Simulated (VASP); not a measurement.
# ZrOs (Cmmm) in VASP: a series of runs

ZrOs is run at these levels: r2SCAN; tasks: single point.

Program: VASP 6.6.1. These are calculated values, not measurements. Logs are shortened: lines on timing, memory, paths and dates and some standing lists are left out, and cuts for length are marked.

## 1. The cell of the first run

It takes space group Cmmm (No. 65, orthorhombic). Conventional cell: a = 4.545 Å, b = 4.684 Å, c = 3.263 Å, α = 90.00°, β = 90.00°, γ = 90.00°. Zr (site symmetry mmm) has 8 Os at 2.80 to 2.85 Å and 6 Zr at 3.26 Å within 3.7 Å. Os (site symmetry mmm) has 8 Zr at 2.80 to 2.85 Å and 6 Os at 3.26 Å within 3.7 Å.

## 2. Single point, r2SCAN (strain +0.0300 x Voigt [0, 0, 0, 0, 1, 0])

Input file POSCAR:

```
ZrOs
1.0
    3.2630000000      0.0000000000      0.0489450000
    0.0000000000      3.2630000000      0.0000000000
    0.0489450000      0.0000000000      3.2630000000
Zr Os
1 1
Direct
    0.5000000000      0.5000000000      0.5000000000
    0.0000000000      0.0000000000      0.0000000000
```

Input file INCAR.step1:

```
SYSTEM = ZrOs
  PREC = Accurate
  ENCUT = 520
  ISMEAR = 0
  SIGMA = 0.15
  LREAL = .FALSE.
  LASPH = .TRUE.
  NELM = 80
  NBANDS = 17
  GGA = PE
  ALGO = Normal
  EDIFF = 1E-4
  LWAVE = .TRUE.
  LCHARG = .FALSE.
```

Input file INCAR.step2:

```
SYSTEM = ZrOs
  PREC = Accurate
  ENCUT = 520
  EDIFF = 1E-6
  ISMEAR = 0
  SIGMA = 0.15
  LREAL = .FALSE.
  LASPH = .TRUE.
  NELM = 80
  ALGO = Normal
  ISIF = 2
  LWAVE = .FALSE.
  LCHARG = .TRUE.
  METAGGA = R2SCAN
  LMIXTAU = .TRUE.
  LELF = .TRUE.
  LVHAR = .TRUE.
  NBANDS = 17
  ISTART = 1
```

Input file KPOINTS:

```
regular mesh
0
G
  14 14 14
  0 0 0
```

Potentials or basis: VASP PAW PBE potentials, release 64 (Zr_sv, Os).

Run with:

```sh
$ cat potpaw_PBE.64/Zr_sv/POTCAR potpaw_PBE.64/Os/POTCAR > POTCAR
$ cp INCAR.step1 INCAR
$ mpirun -np 1 vasp_std > vasp.out
$ cp INCAR.step2 INCAR
$ mpirun -np 1 vasp_std > vasp.out
```

OUTCAR:

```text
SYSTEM = ZrOs
   PREC = Accurate
   ENCUT = 520
   EDIFF = 1E-6
   ISMEAR = 0
   LREAL = .FALSE.
   LASPH = .TRUE.
   NELM = 80
   ISIF = 2
   METAGGA = R2SCAN
   ISTART = 1

 ion  position               nearest neighbor table
   1  0.500  0.500  0.500-   2 2.80   2 2.80   2 2.80   2 2.80   2 2.85   2 2.85   2 2.85   2 2.85

   2  0.000  0.000  0.000-   1 2.80   1 2.80   1 2.80   1 2.80   1 2.85   1 2.85   1 2.85   1 2.85

  LATTYP: Found a base centered orthorhombic cell.
 ALAT       =     4.5453601712
 B/A-ratio  =     1.0304568528
 C/A-ratio  =     0.7178749048

  Lattice vectors:

 A1 = (  -3.2630000000,   0.0000000000,  -0.0489450000)
 A2 = (   0.0489450000,   0.0000000000,   3.2630000000)
 A3 = (   0.0000000000,   3.2630000000,   0.0000000000)

Analysis of symmetry for initial positions (statically):
=====================================================================
 Subroutine PRICEL returns:
 Original cell was already a primitive cell.

 Routine SETGRP: Setting up the symmetry group for a
 base centered orthorhombic supercell.

 Subroutine GETGRP returns: Found  8 space group operations
 (whereof  8 operations were pure point group operations)
 out of a pool of  8 trial point group operations.

The static configuration has the point symmetry D_2h.

Analysis of symmetry for dynamics (positions and initial velocities):
=====================================================================
 Subroutine PRICEL returns:
 Original cell was already a primitive cell.

 Routine SETGRP: Setting up the symmetry group for a
 base centered orthorhombic supercell.

 Subroutine GETGRP returns: Found  8 space group operations
 (whereof  8 operations were pure point group operations)
 out of a pool of  8 trial point group operations.

The dynamic configuration has the point symmetry D_2h.

 Subroutine INISYM returns: Found  8 space group operations
 (whereof  8 operations are pure point group operations),
 and found     1 'primitive' translations

----------------------------------------------------------------------------------------

                                     Primitive cell

  volume of cell :      34.7339

  direct lattice vectors                    reciprocal lattice vectors
     3.263000000  0.000000000  0.048945000     0.306535412  0.000000000 -0.004598031
     0.000000000  3.263000000  0.000000000     0.000000000  0.306466442  0.000000000
     0.048945000  0.000000000  3.263000000    -0.004598031  0.000000000  0.306535412
[... 77 lines left out ...]
   ICHARG =      0    charge: 1-file 2-atom 10-const
   ISPIN  =      1    spin polarized calculation?
   LNONCOLLINEAR =      F non collinear calculations
   LSORBIT =      F    spin-orbit coupling
   LASPH  =      T    aspherical Exc in radial PAW
   ENCUT  =  520.0 eV  38.22 Ry    6.18 a.u.   6.07  6.07  6.07*2*pi/ulx,y,z
   NELM   =     80;   NELMIN=  2; NELMDL=  0     # of ELM steps
   EDIFF  = 0.1E-05   stopping-criterion for ELM
   LREAL  =      F    real-space projection
   EDIFFG = 0.1E-04   stopping-criterion for IOM
   NSW    =      0    number of steps for IOM
   IBRION =     -1    ionic relax: 0-MD 1-quasi-New 2-CG
   NFREE  =      0    steps in history (QN), initial steepest desc. (CG)
   ISIF   =      2    stress and relaxation
   ISYM   =      2    0-nonsym 1-usesym 2-fastsym
   POTIM  = 0.5000    time-step for ionic-motion
   TEBEG  =    0.0;   TEEND  =   0.0 temperature during run
   PSTRESS=    0.0 pullay stress
   NELECT =      20.0000    total number of electrons
   NUPDOWN=      -1.0000    fix difference up-down
   EMIN   =  10.00;   EMAX   =-10.00  energy-range for DOS
   EFERMI =   0.00;   METHOD = LEGACY
   ISMEAR =     0;   SIGMA  =   0.15  broadening in eV -4-tet -1-fermi 0-gaus
   EFERMI_NEDOS =   21; number of points for ismear=-14 and -15
   IALGO  =     38    algorithm
   IMIX   =      4    mixing-type and parameters
     AMIX     =   0.40;   BMIX     =  1.00
     AMIX_MAG =   1.60;   BMIX_MAG =  1.00
  volume/ion in A,a.u.               =      17.37       117.20
  Fermi-wavevector in a.u.,A,eV,Ry     =   1.361968  2.573747 25.238231  1.854958
  Thomas-Fermi vector in A             =   2.488499
   LORBIT       =      0    0 simple, 1 ext, 2 COOP (PROOUT), +10 PAW based schemes
   METAGGA = R2SCAN    functional components
   LHFCALC =     F    Hartree Fock is set to
   AEXX    =    0.0000 exact exchange contribution
   IVDW    =     0    specifies the selected vdW correction
   LEPSILON=     F    determine dielectric tensor
   LRPA    =     F    only Hartree local field effects (RPA)
 non-spin polarized calculation
 Gauss-broadening in eV      SIGMA  =   0.15
  energy-cutoff  :      520.00
  volume of cell :       34.73
 maximum number of plane-waves:       958
   NGX = 13   NGY = 13   NGZ = 13

 number of electron      20.0000000 magnetization

 Free energy of the ion-electron system (eV)
  ---------------------------------------------------
  ext. energy  EPLUGINS =         0.00000000
  ---------------------------------------------------
  free energy    TOTEN  =       -77.07501951 eV

  energy without entropy =      -77.07134986  energy(sigma->0) =      -77.07318468

 E-fermi :   9.8169     XC(G=0): -13.7111

 val. band max:        9.8068676032   @ k =   0.0714   0.3571   0.0000
 cond. band min:       9.8264046286   @ k =   0.5000   0.0000   0.1429
 fundamental gap:      0.0195370255
 Fermi energy:         9.8169462578

 k-point     1 :       0.0000    0.0000    0.0000
  band No.  band energies     occupation
      1     -40.7204      2.00000
      2     -17.8799      2.00000
      3     -17.8689      2.00000
      4     -17.8577      2.00000
      5       1.3833      2.00000
      6       4.4308      2.00000
[... 457 lines left out ...]
      4     -17.8373      2.00000
      5       4.7593      2.00000
      6       5.8082      2.00000
[... 9 lines left out ...]
     16      15.8181      0.00000
     17      23.3252      0.00000

 [... further k-points ...]
[... 5 lines left out ...]
  --------------------------------------------------------------------------------------
  -------------------------------------------------------------------------------------
  Total        0.4883073      0.5035556      0.4883073      0.0000000      0.0000000     -0.6591429
  in kB       22.5242479     23.2276103     22.5242479      0.0000000      0.0000000    -30.4044145
  external PRESSURE =      22.7587021 kB  Pullay stress =       0.0000000 kB

 VOLUME and BASIS-vectors are now :
 -----------------------------------------------------------------------------
  energy-cutoff  :      520.00
  volume of cell :       34.73
      direct lattice vectors                 reciprocal lattice vectors
     3.263000000  0.000000000  0.048945000     0.306535412  0.000000000 -0.004598031
     0.000000000  3.263000000  0.000000000     0.000000000  0.306466442  0.000000000
     0.048945000  0.000000000  3.263000000    -0.004598031  0.000000000  0.306535412

 POSITION                                       TOTAL-FORCE (eV/Angst)
 -----------------------------------------------------------------------------------
      1.65597      1.63150      1.65597         0.000000      0.000000      0.000000
      0.00000      0.00000      0.00000        -0.000000      0.000000      0.000000
 -----------------------------------------------------------------------------------
    total drift:                                0.000000     -0.000000     -0.000000

  FREE ENERGIE OF THE ION-ELECTRON SYSTEM (eV)
  ---------------------------------------------------
  free  energy   TOTEN  =       -77.0750195061 eV

  energy  without entropy=      -77.0713498561  energy(sigma->0) =      -77.07318468
```

OUTCAR.step1:

```text
SYSTEM = ZrOs
   PREC = Accurate
   ENCUT = 520
   ISMEAR = 0
   LREAL = .FALSE.
   LASPH = .TRUE.
[... 704 lines left out ...]
      1.65597      1.63150      1.65597        -0.000000      0.000000      0.000000
      0.00000      0.00000      0.00000         0.000000      0.000000      0.000000
 -----------------------------------------------------------------------------------
    total drift:                                0.000000     -0.000000     -0.000000

  FREE ENERGIE OF THE ION-ELECTRON SYSTEM (eV)
  ---------------------------------------------------
  free  energy   TOTEN  =       -20.8889444529 eV

  energy  without entropy=      -20.8853049454  energy(sigma->0) =      -20.88712470
```

It took 11 min on 1 thread of Oxide Virtual Turin-like, shared host; peak memory 0.35 GiB.

Results:

| Item | Value |
| --- | --- |
| Free energy | -77.0750 eV |
| Pressure | 2.3 GPa |
| Band gap on the k mesh | zero (band 10 reaches 10.57 eV, above the bottom of band 11 at 8.95 eV) |

Caveat: the cell differs from its parent crystal (strain +0.0300 x Voigt [0, 0, 0, 0, 1, 0]); the PAW data sets were made with another functional, which shifts forces and pressure a little; spin-orbit coupling is left out, which moves the levels of the heavy elements.

## 3. Single point, r2SCAN (strain +0.0350 x Voigt [0, 0, 0, 0, 1, 0])

Input file POSCAR:

```
ZrOs
1.0
    3.2630000000      0.0000000000      0.0571025000
    0.0000000000      3.2630000000      0.0000000000
    0.0571025000      0.0000000000      3.2630000000
Zr Os
1 1
Direct
    0.5000000000      0.5000000000      0.5000000000
    0.0000000000      0.0000000000      0.0000000000
```

Input file INCAR.step1:

```
SYSTEM = ZrOs
ALGO = Normal ; EDIFF = 1E-4
ENCUT = 520 ; GGA = PE
ISMEAR = 0 ; LASPH = .TRUE.
LCHARG = .FALSE. ; LREAL = .FALSE.
LWAVE = .TRUE. ; NBANDS = 17
NELM = 100 ; PREC = Accurate
SIGMA = 0.15
```

Input file INCAR.step2:

```
SYSTEM = ZrOs
ALGO = Normal ; EDIFF = 1E-6
ENCUT = 520 ; ISIF = 2
ISMEAR = 0 ; ISTART = 1
LASPH = .TRUE. ; LCHARG = .FALSE.
LMIXTAU = .TRUE. ; LREAL = .FALSE.
LWAVE = .FALSE. ; METAGGA = R2SCAN
NBANDS = 17 ; NELM = 100
PREC = Accurate ; SIGMA = 0.15
```

Input file KPOINTS:

```
k-points
0
G
  14 14 14
  0 0 0
```

Potentials or basis: VASP PAW PBE potentials, release 64 (Zr_sv, Os).

Run with:

```sh
$ cat potpaw_PBE.64/Zr_sv/POTCAR potpaw_PBE.64/Os/POTCAR > POTCAR
$ cp INCAR.step1 INCAR
$ mpirun -np 1 vasp_std > vasp.out
$ cp INCAR.step2 INCAR
$ mpirun -np 1 vasp_std > vasp.out
```

OUTCAR:

```text
SYSTEM = ZrOs
   EDIFF = 1E-6
   ENCUT = 520
   ISIF = 2
   ISMEAR = 0
   ISTART = 1
   LASPH = .TRUE.
   LREAL = .FALSE.
   METAGGA = R2SCAN
   NELM = 100
   PREC = Accurate

 ion  position               nearest neighbor table
   1  0.500  0.500  0.500-   2 2.79   2 2.79   2 2.79   2 2.79   2 2.86   2 2.86   2 2.86   2 2.86

   2  0.000  0.000  0.000-   1 2.79   1 2.79   1 2.79   1 2.79   1 2.86   1 2.86   1 2.86   1 2.86

  LATTYP: Found a base centered orthorhombic cell.
 ALAT       =     4.5338237241
 B/A-ratio  =     1.0356234097
 C/A-ratio  =     0.7197015585

  Lattice vectors:

 A1 = (  -3.2630000000,   0.0000000000,  -0.0571025000)
 A2 = (   0.0571025000,   0.0000000000,   3.2630000000)
 A3 = (   0.0000000000,   3.2630000000,   0.0000000000)

Analysis of symmetry for initial positions (statically):
=====================================================================
 Subroutine PRICEL returns:
 Original cell was already a primitive cell.

 Routine SETGRP: Setting up the symmetry group for a
 base centered orthorhombic supercell.

 Subroutine GETGRP returns: Found  8 space group operations
 (whereof  8 operations were pure point group operations)
 out of a pool of  8 trial point group operations.

The static configuration has the point symmetry D_2h.

Analysis of symmetry for dynamics (positions and initial velocities):
=====================================================================
 Subroutine PRICEL returns:
 Original cell was already a primitive cell.

 Routine SETGRP: Setting up the symmetry group for a
 base centered orthorhombic supercell.

 Subroutine GETGRP returns: Found  8 space group operations
 (whereof  8 operations were pure point group operations)
 out of a pool of  8 trial point group operations.

The dynamic configuration has the point symmetry D_2h.

 Subroutine INISYM returns: Found  8 space group operations
 (whereof  8 operations are pure point group operations),
[... 106 lines left out ...]
   PSTRESS=    0.0 pullay stress
   NELECT =      20.0000    total number of electrons
   NUPDOWN=      -1.0000    fix difference up-down
   EMIN   =  10.00;   EMAX   =-10.00  energy-range for DOS
   EFERMI =   0.00;   METHOD = LEGACY
   ISMEAR =     0;   SIGMA  =   0.15  broadening in eV -4-tet -1-fermi 0-gaus
   EFERMI_NEDOS =   21; number of points for ismear=-14 and -15
   IALGO  =     38    algorithm
   IMIX   =      4    mixing-type and parameters
     AMIX     =   0.40;   BMIX     =  1.00
     AMIX_MAG =   1.60;   BMIX_MAG =  1.00
  volume/ion in A,a.u.               =      17.37       117.19
  Fermi-wavevector in a.u.,A,eV,Ry     =   1.362005  2.573817 25.239598  1.855058
  Thomas-Fermi vector in A             =   2.488532
   LORBIT       =      0    0 simple, 1 ext, 2 COOP (PROOUT), +10 PAW based schemes
   METAGGA = R2SCAN    functional components
   LHFCALC =     F    Hartree Fock is set to
   AEXX    =    0.0000 exact exchange contribution
   IVDW    =     0    specifies the selected vdW correction
   LEPSILON=     F    determine dielectric tensor
   LRPA    =     F    only Hartree local field effects (RPA)
 non-spin polarized calculation
 Gauss-broadening in eV      SIGMA  =   0.15
  energy-cutoff  :      520.00
  volume of cell :       34.73
 maximum number of plane-waves:       956
   NGX = 13   NGY = 13   NGZ = 13

 number of electron      20.0000000 magnetization

 Free energy of the ion-electron system (eV)
  ---------------------------------------------------
  ext. energy  EPLUGINS =         0.00000000
  ---------------------------------------------------
  free energy    TOTEN  =       -77.07140600 eV

  energy without entropy =      -77.06770356  energy(sigma->0) =      -77.06955478

 E-fermi :   9.8180     XC(G=0): -13.7113

 val. band max:        9.8097521068   @ k =   0.0714   0.3571   0.0000
 cond. band min:       9.8276966853   @ k =   0.5000   0.0000   0.1429
 fundamental gap:      0.0179445785
 Fermi energy:         9.8179687815

 k-point     1 :       0.0000    0.0000    0.0000
  band No.  band energies     occupation
      1     -40.7188      2.00000
      2     -17.8804      2.00000
      3     -17.8676      2.00000
      4     -17.8544      2.00000
      5       1.3846      2.00000
      6       4.4290      2.00000
[... 457 lines left out ...]
      4     -17.8362      2.00000
      5       4.7606      2.00000
      6       5.8092      2.00000
[... 9 lines left out ...]
     16      15.8198      0.00000
     17      23.3252      0.00000

 [... further k-points ...]
[... 5 lines left out ...]
  --------------------------------------------------------------------------------------
  -------------------------------------------------------------------------------------
  Total        0.4992226      0.5197063      0.4992226      0.0000000      0.0000000     -0.7689433
  in kB       23.0296129     23.9745465     23.0296129      0.0000000      0.0000000    -35.4720828
  external PRESSURE =      23.3445908 kB  Pullay stress =       0.0000000 kB

 VOLUME and BASIS-vectors are now :
 -----------------------------------------------------------------------------
  energy-cutoff  :      520.00
  volume of cell :       34.73
      direct lattice vectors                 reciprocal lattice vectors
     3.263000000  0.000000000  0.057102500     0.306560326  0.000000000 -0.005364806
     0.000000000  3.263000000  0.000000000     0.000000000  0.306466442  0.000000000
     0.057102500  0.000000000  3.263000000    -0.005364806  0.000000000  0.306560326

 POSITION                                       TOTAL-FORCE (eV/Angst)
 -----------------------------------------------------------------------------------
      1.66005      1.63150      1.66005        -0.000000      0.000000      0.000000
      0.00000      0.00000      0.00000         0.000000      0.000000      0.000000
 -----------------------------------------------------------------------------------
    total drift:                                0.000000     -0.000000     -0.000000

  FREE ENERGIE OF THE ION-ELECTRON SYSTEM (eV)
  ---------------------------------------------------
  free  energy   TOTEN  =       -77.0714059961 eV

  energy  without entropy=      -77.0677035643  energy(sigma->0) =      -77.06955478
```

OUTCAR.step1:

```text
SYSTEM = ZrOs
   EDIFF = 1E-4
   ENCUT = 520
   GGA = PE
   ISMEAR = 0
   LASPH = .TRUE.
   LREAL = .FALSE.
[... 703 lines left out ...]
      1.66005      1.63150      1.66005         0.000000      0.000000      0.000000
      0.00000      0.00000      0.00000        -0.000000      0.000000      0.000000
 -----------------------------------------------------------------------------------
    total drift:                                0.000000     -0.000000     -0.000000

  FREE ENERGIE OF THE ION-ELECTRON SYSTEM (eV)
  ---------------------------------------------------
  free  energy   TOTEN  =       -20.8854629298 eV

  energy  without entropy=      -20.8818005303  energy(sigma->0) =      -20.88363173
```

It took 10 min on 1 thread of Oxide Virtual Turin-like, shared host; peak memory 0.35 GiB.

What came out:

```yaml
Free_energy: -77.0714 eV
Pressure: 2.3 GPa
Band_gap_on_the_k_mesh: zero (band 10 reaches 10.57 eV, above the bottom of band 11 at 8.95 eV)
```

Stress tensor (GPa, compression positive):
```
 2.30  0.00 -3.55
 0.00  2.40  0.00
-3.55  0.00  2.30
```

Caveat: the cell differs from its parent crystal (strain +0.0350 x Voigt [0, 0, 0, 0, 1, 0]); the PAW data sets were made with another functional, which shifts forces and pressure a little; spin-orbit coupling is left out, which moves the levels of the heavy elements.
